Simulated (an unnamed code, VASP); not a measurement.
# Cross-check of GeSe between VASP and the unnamed code, part 2 of 2

Aim: how closely do two programs agree when they are given the same cell, functional and k mesh? Of the first pair: The cell is taken from a series of runs on this material, whose earlier steps may have relaxed, scaled, displaced or heated it; both programs get it as it stands.

VASP 6.6.1 and the unnamed code.

So far: The structure; VASP: relaxation of cell and atoms, PBE with D3(BJ); the unnamed code: relaxation of cell and atoms, PBE with D3(BJ); Comparison.

### 5. The unnamed code: relaxation, PBE with D3(BJ)

Level of this step: the unnamed code beside VASP: Kohn-Sham DFT, plane waves, PBE with D3(BJ) (unnamed code).

The two programs are compared at the cell with which this relaxation starts, whose forces are those of its first step.

The structure compared here is the start of the unnamed-code relaxation; VASP solves that cell, so the two are compared at the walk's first step.

Contents of input.yaml:

```yaml
crystal:
  lattice:
    - [10.9577320957, 0.0, 0.0]
    - [0.0, 3.8767159465, 0.0]
    - [0.0, 0.0, 4.4745361318]
  atoms:
    - { symbol: Ge, position: [0.123160321, 0.75, 0.885867692] }
    - { symbol: Ge, position: [0.623160321, 0.75, 0.614132308] }
    - { symbol: Ge, position: [0.376839679, 0.25, 0.385867692] }
    - { symbol: Ge, position: [0.876839679, 0.25, 0.114132308] }
    - { symbol: Se, position: [0.8546239583, 0.75, 0.5020211675] }
    - { symbol: Se, position: [0.3546239583, 0.75, -0.0020211675] }
    - { symbol: Se, position: [0.6453760417, 0.25, 1.0020211675] }
    - { symbol: Se, position: [0.1453760417, 0.25, 0.4979788325] }
kpoints:
  mp_grid: { grid: [4, 8, 8] }
hamiltonian:
  xc: pbe
  dispersion: d3bj
  pseudopotentials: { kind: paw, paw: { folder: soft_1 } }
scf:
  occupations: { method: gaussian, width: 0.02 }
output:
  forces: true
  stress: true
  eigenvalues: true
relax:
  adjacent_minimum: "off"
  f_tol: 0.001
  max_steps: 60
  cell: { stress_tol: 0.01, fix: [c, angles] }
```

Run with:

```console
$ dft run input.yaml --threads 8 --pin off --max-ram 16384MiB --backend cpu --events-out ev --progress --plain --runs-dir out
```

Numbers of over 12 decimals in the logs are rounded to 6 here.

Output:

```text
[...]
Crystal: 8 atoms, lattice volume = 190.078 Å³
Basis set: ecut = 420 eV, 3727 PW (Γ), exchange–correlation on 150×54×60 points (8 copies of the dense FFT grid, shifted against one another)
Bands: 72, of which v1, the nominal top of the filled ones, is band 60 counted from 1 (59 counted from 0)
Symmetry: 8 space group operations
[...]
k-points: 75 of 256
[...]
- [0, 0, 4.4745361318]
  atoms:
    - { symbol: Ge, position: [0.122459, 0.75, 0.883234] }
    - { symbol: Ge, position: [0.622459, 0.75, 0.616766] }
    - { symbol: Ge, position: [0.377541, 0.25, 0.383234] }
    - { symbol: Ge, position: [0.877541, 0.25, 0.116766] }
    - { symbol: Se, position: [0.854305, 0.75, 0.501398] }
    - { symbol: Se, position: [0.354305, 0.75, -0.00139818] }
    - { symbol: Se, position: [0.645695, 0.25, 1.001398] }
    - { symbol: Se, position: [0.145695, 0.25, 0.498602] }
[key lines of the parts left out:]
SCF converged after 6 iterations
Free energy (F): -39060.974603 eV
Fermi energy:    8.400003 eV
P = ⅓ Tr σ = -0.0942 GPa (-0.942 kbar)
```

It took 2.4 min on 8 threads of Arm Neoverse N1, shared host; peak memory 1.4 GiB.

### 6. VASP: single point, PBE with D3(BJ), start cell, pair 2

The same cell, functional, mesh and smearing now go to VASP, with its own data sets.

Contents of INCAR:

```
SYSTEM = GeSe
PREC = Accurate
ENCUT = 410
EDIFF = 1E-06
NELM = 120
ISMEAR = 0
SIGMA = 0.02
LREAL = .FALSE.
ALGO = Normal
GGA = PE
IVDW = 12
NBANDS = 49
LORBIT = 11
LWAVE = .FALSE.
LCHARG = .FALSE.
ISIF = 2
LASPH = .TRUE.
GGA_COMPAT = .FALSE.
EFERMI = MIDGAP
KPAR = 2
```

Contents of POSCAR:

```
GeSe
1.0
   10.9577320000      0.0000000000      0.0000000000
    0.0000000000      3.8767160000      0.0000000000
    0.0000000000      0.0000000000      4.4745360000
Ge Se
4 4
Direct
    0.1231603401      0.7500000000      0.8858677190
    0.6231603401      0.7500000000      0.6141322810
    0.3768396599      0.2500000000      0.3858677190
    0.8768396599      0.2500000000      0.1141322810
    0.8546239313      0.7500000000      0.5020212152
    0.3546239313      0.7500000000      0.9979787848
    0.6453760687      0.2500000000      0.0020212152
    0.1453760687      0.2500000000      0.4979787848
```

Contents of KPOINTS:

```
Automatic mesh
0
Gamma
4 8 8
0 0 0
```

Potentials, in the order of the species: Ge_d and Se (PBE family, release 64).

Run with:

```console
$ mpirun -np 2 vasp_std
```

Output:

```text
[... set-up lines as in an earlier step ...]
 entering main loop
       N       E                     dE             d eps       ncg     rms          rms(c)
DAV:   1     0.829628572326E+03    0.82963E+03   -0.32181E+04  9233   0.304E+03
DAV:   2     0.125892890876E+03   -0.70374E+03   -0.67584E+03  7366   0.849E+02
DAV:   3    -0.227914645872E+02   -0.14868E+03   -0.14271E+03  8645   0.208E+02
DAV:   4    -0.338842227397E+02   -0.11093E+02   -0.10932E+02  8718   0.645E+01
[...]
DAV:  11    -0.338579535402E+02   -0.32952E-04   -0.63196E-05  9631   0.562E-02    0.129E-02
DAV:  12    -0.338579491746E+02    0.43656E-05   -0.12431E-05  7470   0.184E-02    0.329E-03
DAV:  13    -0.338579497656E+02   -0.59099E-06   -0.26125E-06  6316   0.920E-03
   1 F= -.36709229E+02 E0= -.36709229E+02  d E =0.000000E+00
```

Parts of OUTCAR (step 6):

```text
 Edisp (eV)   -2.85128

  Total      -0.75880    -1.16858    -1.49888     0.00000     0.00000     0.00000
  in kB      -6.39595    -9.85002   -12.63412     0.00000     0.00000     0.00000
  external pressure =       -9.63 kB  Pullay stress =        0.00 kB

 POSITION                                       TOTAL-FORCE (eV/Angst)
 -----------------------------------------------------------------------------------
      1.34956      2.90754      3.96385         0.012663      0.000000     -0.058147
      6.82842      2.90754      2.74796         0.012663      0.000000      0.058147
      4.12931      0.96918      1.72658        -0.012663     -0.000000     -0.058147
      9.60817      0.96918      0.51069        -0.012663      0.000000      0.058147
      9.36474      2.90754      2.24631        -0.003985      0.000000     -0.055307
      3.88587      2.90754      4.46549        -0.003985     -0.000000      0.055307
      7.07186      0.96918      0.00904         0.003985     -0.000000     -0.055307
      1.59299      0.96918      2.22822         0.003985     -0.000000      0.055307
 -----------------------------------------------------------------------------------
    total drift:                                0.000000      0.000000      0.000000

  FREE ENERGIE OF THE ION-ELECTRON SYSTEM (eV)
  ---------------------------------------------------
  free  energy   TOTEN  =       -36.7092286042 eV

  energy  without entropy=      -36.7092286042  energy(sigma->0) =      -36.70922860

[... 1 part as in an earlier step ...]

[... 2 further parts left out ...]
[key lines of the parts left out:]
E-fermi :   4.3964
```

The run ends at a pressure of -0.96 GPa, with forces up to 0.060 eV/Å.

### 7. Side by side

What differs besides the data sets and the points named for the pairs above, as far as they apply: the data sets hold 120 valence electrons in the unnamed code (on its PAW soft_1 files) and 80 in VASP; the cutoff is 420 eV in the unnamed code and 410 eV in VASP. Total energies have different zeros and are not compared.

Forces (eV/Å; atoms numbered as in POSCAR):

| atom | unnamed code x, y, z | VASP x, y, z |
| --- | --- | --- |
| Ge1 | 0.026, 0.000, -0.068 | 0.013, 0.000, -0.058 |
| Ge2 | 0.026, 0.000, 0.068 | 0.013, 0.000, 0.058 |
| Ge3 | -0.026, 0.000, -0.068 | -0.013, 0.000, -0.058 |
| Ge4 | -0.026, 0.000, 0.068 | -0.013, 0.000, 0.058 |
| Se5 | -0.012, 0.000, -0.066 | -0.004, 0.000, -0.055 |
| Se6 | -0.012, 0.000, 0.066 | -0.004, 0.000, 0.055 |
| Se7 | 0.012, 0.000, -0.066 | 0.004, 0.000, -0.055 |
| Se8 | 0.012, 0.000, 0.066 | 0.004, 0.000, 0.055 |

The forces differ by 8.6 meV/Å r.m.s., which is 25.7 % of the r.m.s. force of 0.033 eV/Å (both taken over all components).

### 8. The unnamed code: relaxation, PBE with D3(BJ)

This run makes the geometry at which the two programs are then compared. The cell compared in this pair holds 188.66 Å³, against 190.08 Å³ for the pair before.

The structure compared here is the end of the unnamed-code relaxation.

This is the run of step 5 again, met here at its other cell.

### 9. VASP: single point, PBE with D3(BJ), cell relaxed in part, pair 3

The same cell, functional, mesh and smearing now go to VASP, with its own data sets.

Changes to INCAR since step 6:

```diff
@@ -2,3 +2,3 @@
 PREC = Accurate
-ENCUT = 410
+ENCUT = 500
 EDIFF = 1E-06
```

Contents of POSCAR:

```
GeSe
1.0
   10.9329529918      0.0000000000      0.0000000000
    0.0000000000      3.8564907528      0.0000000000
    0.0000000000      0.0000000000      4.4745361318
Ge Se
4 4
Direct
    0.1224593219      0.7500000000      0.8832342188
    0.6224593219      0.7500000000      0.6167657812
    0.3775406781      0.2500000000      0.3832342188
    0.8775406781      0.2500000000      0.1167657812
    0.8543052801      0.7500000000      0.5013981788
    0.3543052801      0.7500000000      0.9986018212
    0.6456947199      0.2500000000      0.0013981788
    0.1456947199      0.2500000000      0.4986018212
```

KPOINTS is that of step 6.

Run with:

```console
$ mpirun -np 2 vasp_std
```

Output:

```text
[... set-up lines as in an earlier step ...]
 entering main loop
       N       E                     dE             d eps       ncg     rms          rms(c)
DAV:   1     0.894741292467E+03    0.89474E+03   -0.35653E+04  9375   0.337E+03
DAV:   2     0.143245962902E+03   -0.75150E+03   -0.72187E+03  7350   0.942E+02
DAV:   3    -0.205086651311E+02   -0.16375E+03   -0.15644E+03  8468   0.224E+02
DAV:   4    -0.338026891442E+02   -0.13294E+02   -0.13072E+02  8844   0.702E+01
[...]
DAV:  11    -0.338545709292E+02   -0.32425E-04   -0.60592E-05  9578   0.557E-02    0.125E-02
DAV:  12    -0.338545664768E+02    0.44524E-05   -0.12684E-05  7648   0.192E-02    0.329E-03
DAV:  13    -0.338545669767E+02   -0.49996E-06   -0.25702E-06  6317   0.927E-03
   1 F= -.36715054E+02 E0= -.36715054E+02  d E =0.000000E+00
```

Hardware: 2 MPI ranks of Intel Xeon Platinum 8259CL at 2.50GHz (Skylake/Cascade Lake), shared host.

From OUTCAR (step 9):

```text
 Edisp (eV)   -2.86049

  Total       0.02030     0.01553    -0.31635     0.00000     0.00000     0.00000
  in kB       0.17239     0.13190    -2.68660     0.00000     0.00000     0.00000
  external pressure =       -0.79 kB  Pullay stress =        0.00 kB

 POSITION                                       TOTAL-FORCE (eV/Angst)
 -----------------------------------------------------------------------------------
      1.33884      2.89237      3.95206        -0.013522     -0.000000      0.012120
      6.80532      2.89237      2.75974        -0.013522      0.000000     -0.012120
      4.12763      0.96412      1.71480         0.013522     -0.000000      0.012120
      9.59411      0.96412      0.52247         0.013522     -0.000000     -0.012120
      9.34008      2.89237      2.24352         0.007967     -0.000000      0.011173
      3.87360      2.89237      4.46828         0.007967     -0.000000     -0.011173
      7.05935      0.96412      0.00626        -0.007967     -0.000000      0.011173
      1.59287      0.96412      2.23101        -0.007967      0.000000     -0.011173
 -----------------------------------------------------------------------------------
    total drift:                               -0.000000      0.000000      0.000000

  FREE ENERGIE OF THE ION-ELECTRON SYSTEM (eV)
  ---------------------------------------------------
  free  energy   TOTEN  =       -36.7150544073 eV

  energy  without entropy=      -36.7150544073  energy(sigma->0) =      -36.71505441

[... 1 part as in an earlier step ...]

[... 2 further parts left out ...]
[key lines of the parts left out:]
E-fermi :   4.4669
```

The run ends at a pressure of -0.08 GPa, with forces up to 0.018 eV/Å.

### 10. Differences

What differs besides the data sets and the points named for the pairs above, as far as they apply: the data sets hold 120 valence electrons in the unnamed code (on its PAW soft_1 files) and 80 in VASP; the unnamed code's pressure holds a Pulay correction, VASP's none. Total energies have different zeros and are not compared.

The two programs side by side:

```
              quantity  unnamed  VASP  difference
        pressure (GPa)   -0.09  -0.08       -0.01
gap on the k mesh (eV)   0.832  0.825      +0.007
```

The largest component of a force difference here is 14 meV/Å. A gap on the mesh is an upper bound, since the band edges may lie between its points.

### 11. What came out

```
difference in edge c after relaxation, in the typed setting (relaxation of cell and atoms, PBE with D3(BJ)) : 0.17 %
r.m.s. force difference (single point, PBE with D3(BJ), start cell, pair 2)                                 : 8.6 meV/Å
difference in gap on the k mesh (single point, PBE with D3(BJ), cell relaxed in part, pair 3)               : 0.0072 eV
r.m.s. force difference (single point, PBE with D3(BJ), cell relaxed in part, pair 3)                       : 9.3 meV/Å
```

In words: The r.m.s. force difference is 9.3 meV/Å (single point, PBE with D3(BJ), cell relaxed in part, pair 3), within the 12 meV/Å picked in this series as the mark of a large difference. The data sets hold unlike numbers of valence electrons (120 in the unnamed code and 80 in VASP), so part of the differences may come from the potentials. Such differences can come from data sets, numerical settings and the points named under the comparisons, not from the functional's error against experiment.

[Lines on the potential files, build, host, timing and source positions are cut from VASP's logs without a mark.]

[Logs are printed without paths, hosts, clocks, repeated set-up lines and the standing remarks that a program may print on its own settings, such as how far it seeks lower states.]

[Hosts, paths, dates, database ids (printed as entryN), source tags and the programs' standing remarks are cut or masked in the printed files.]

[VASP runs that did not converge can be left out without a line of their own.]
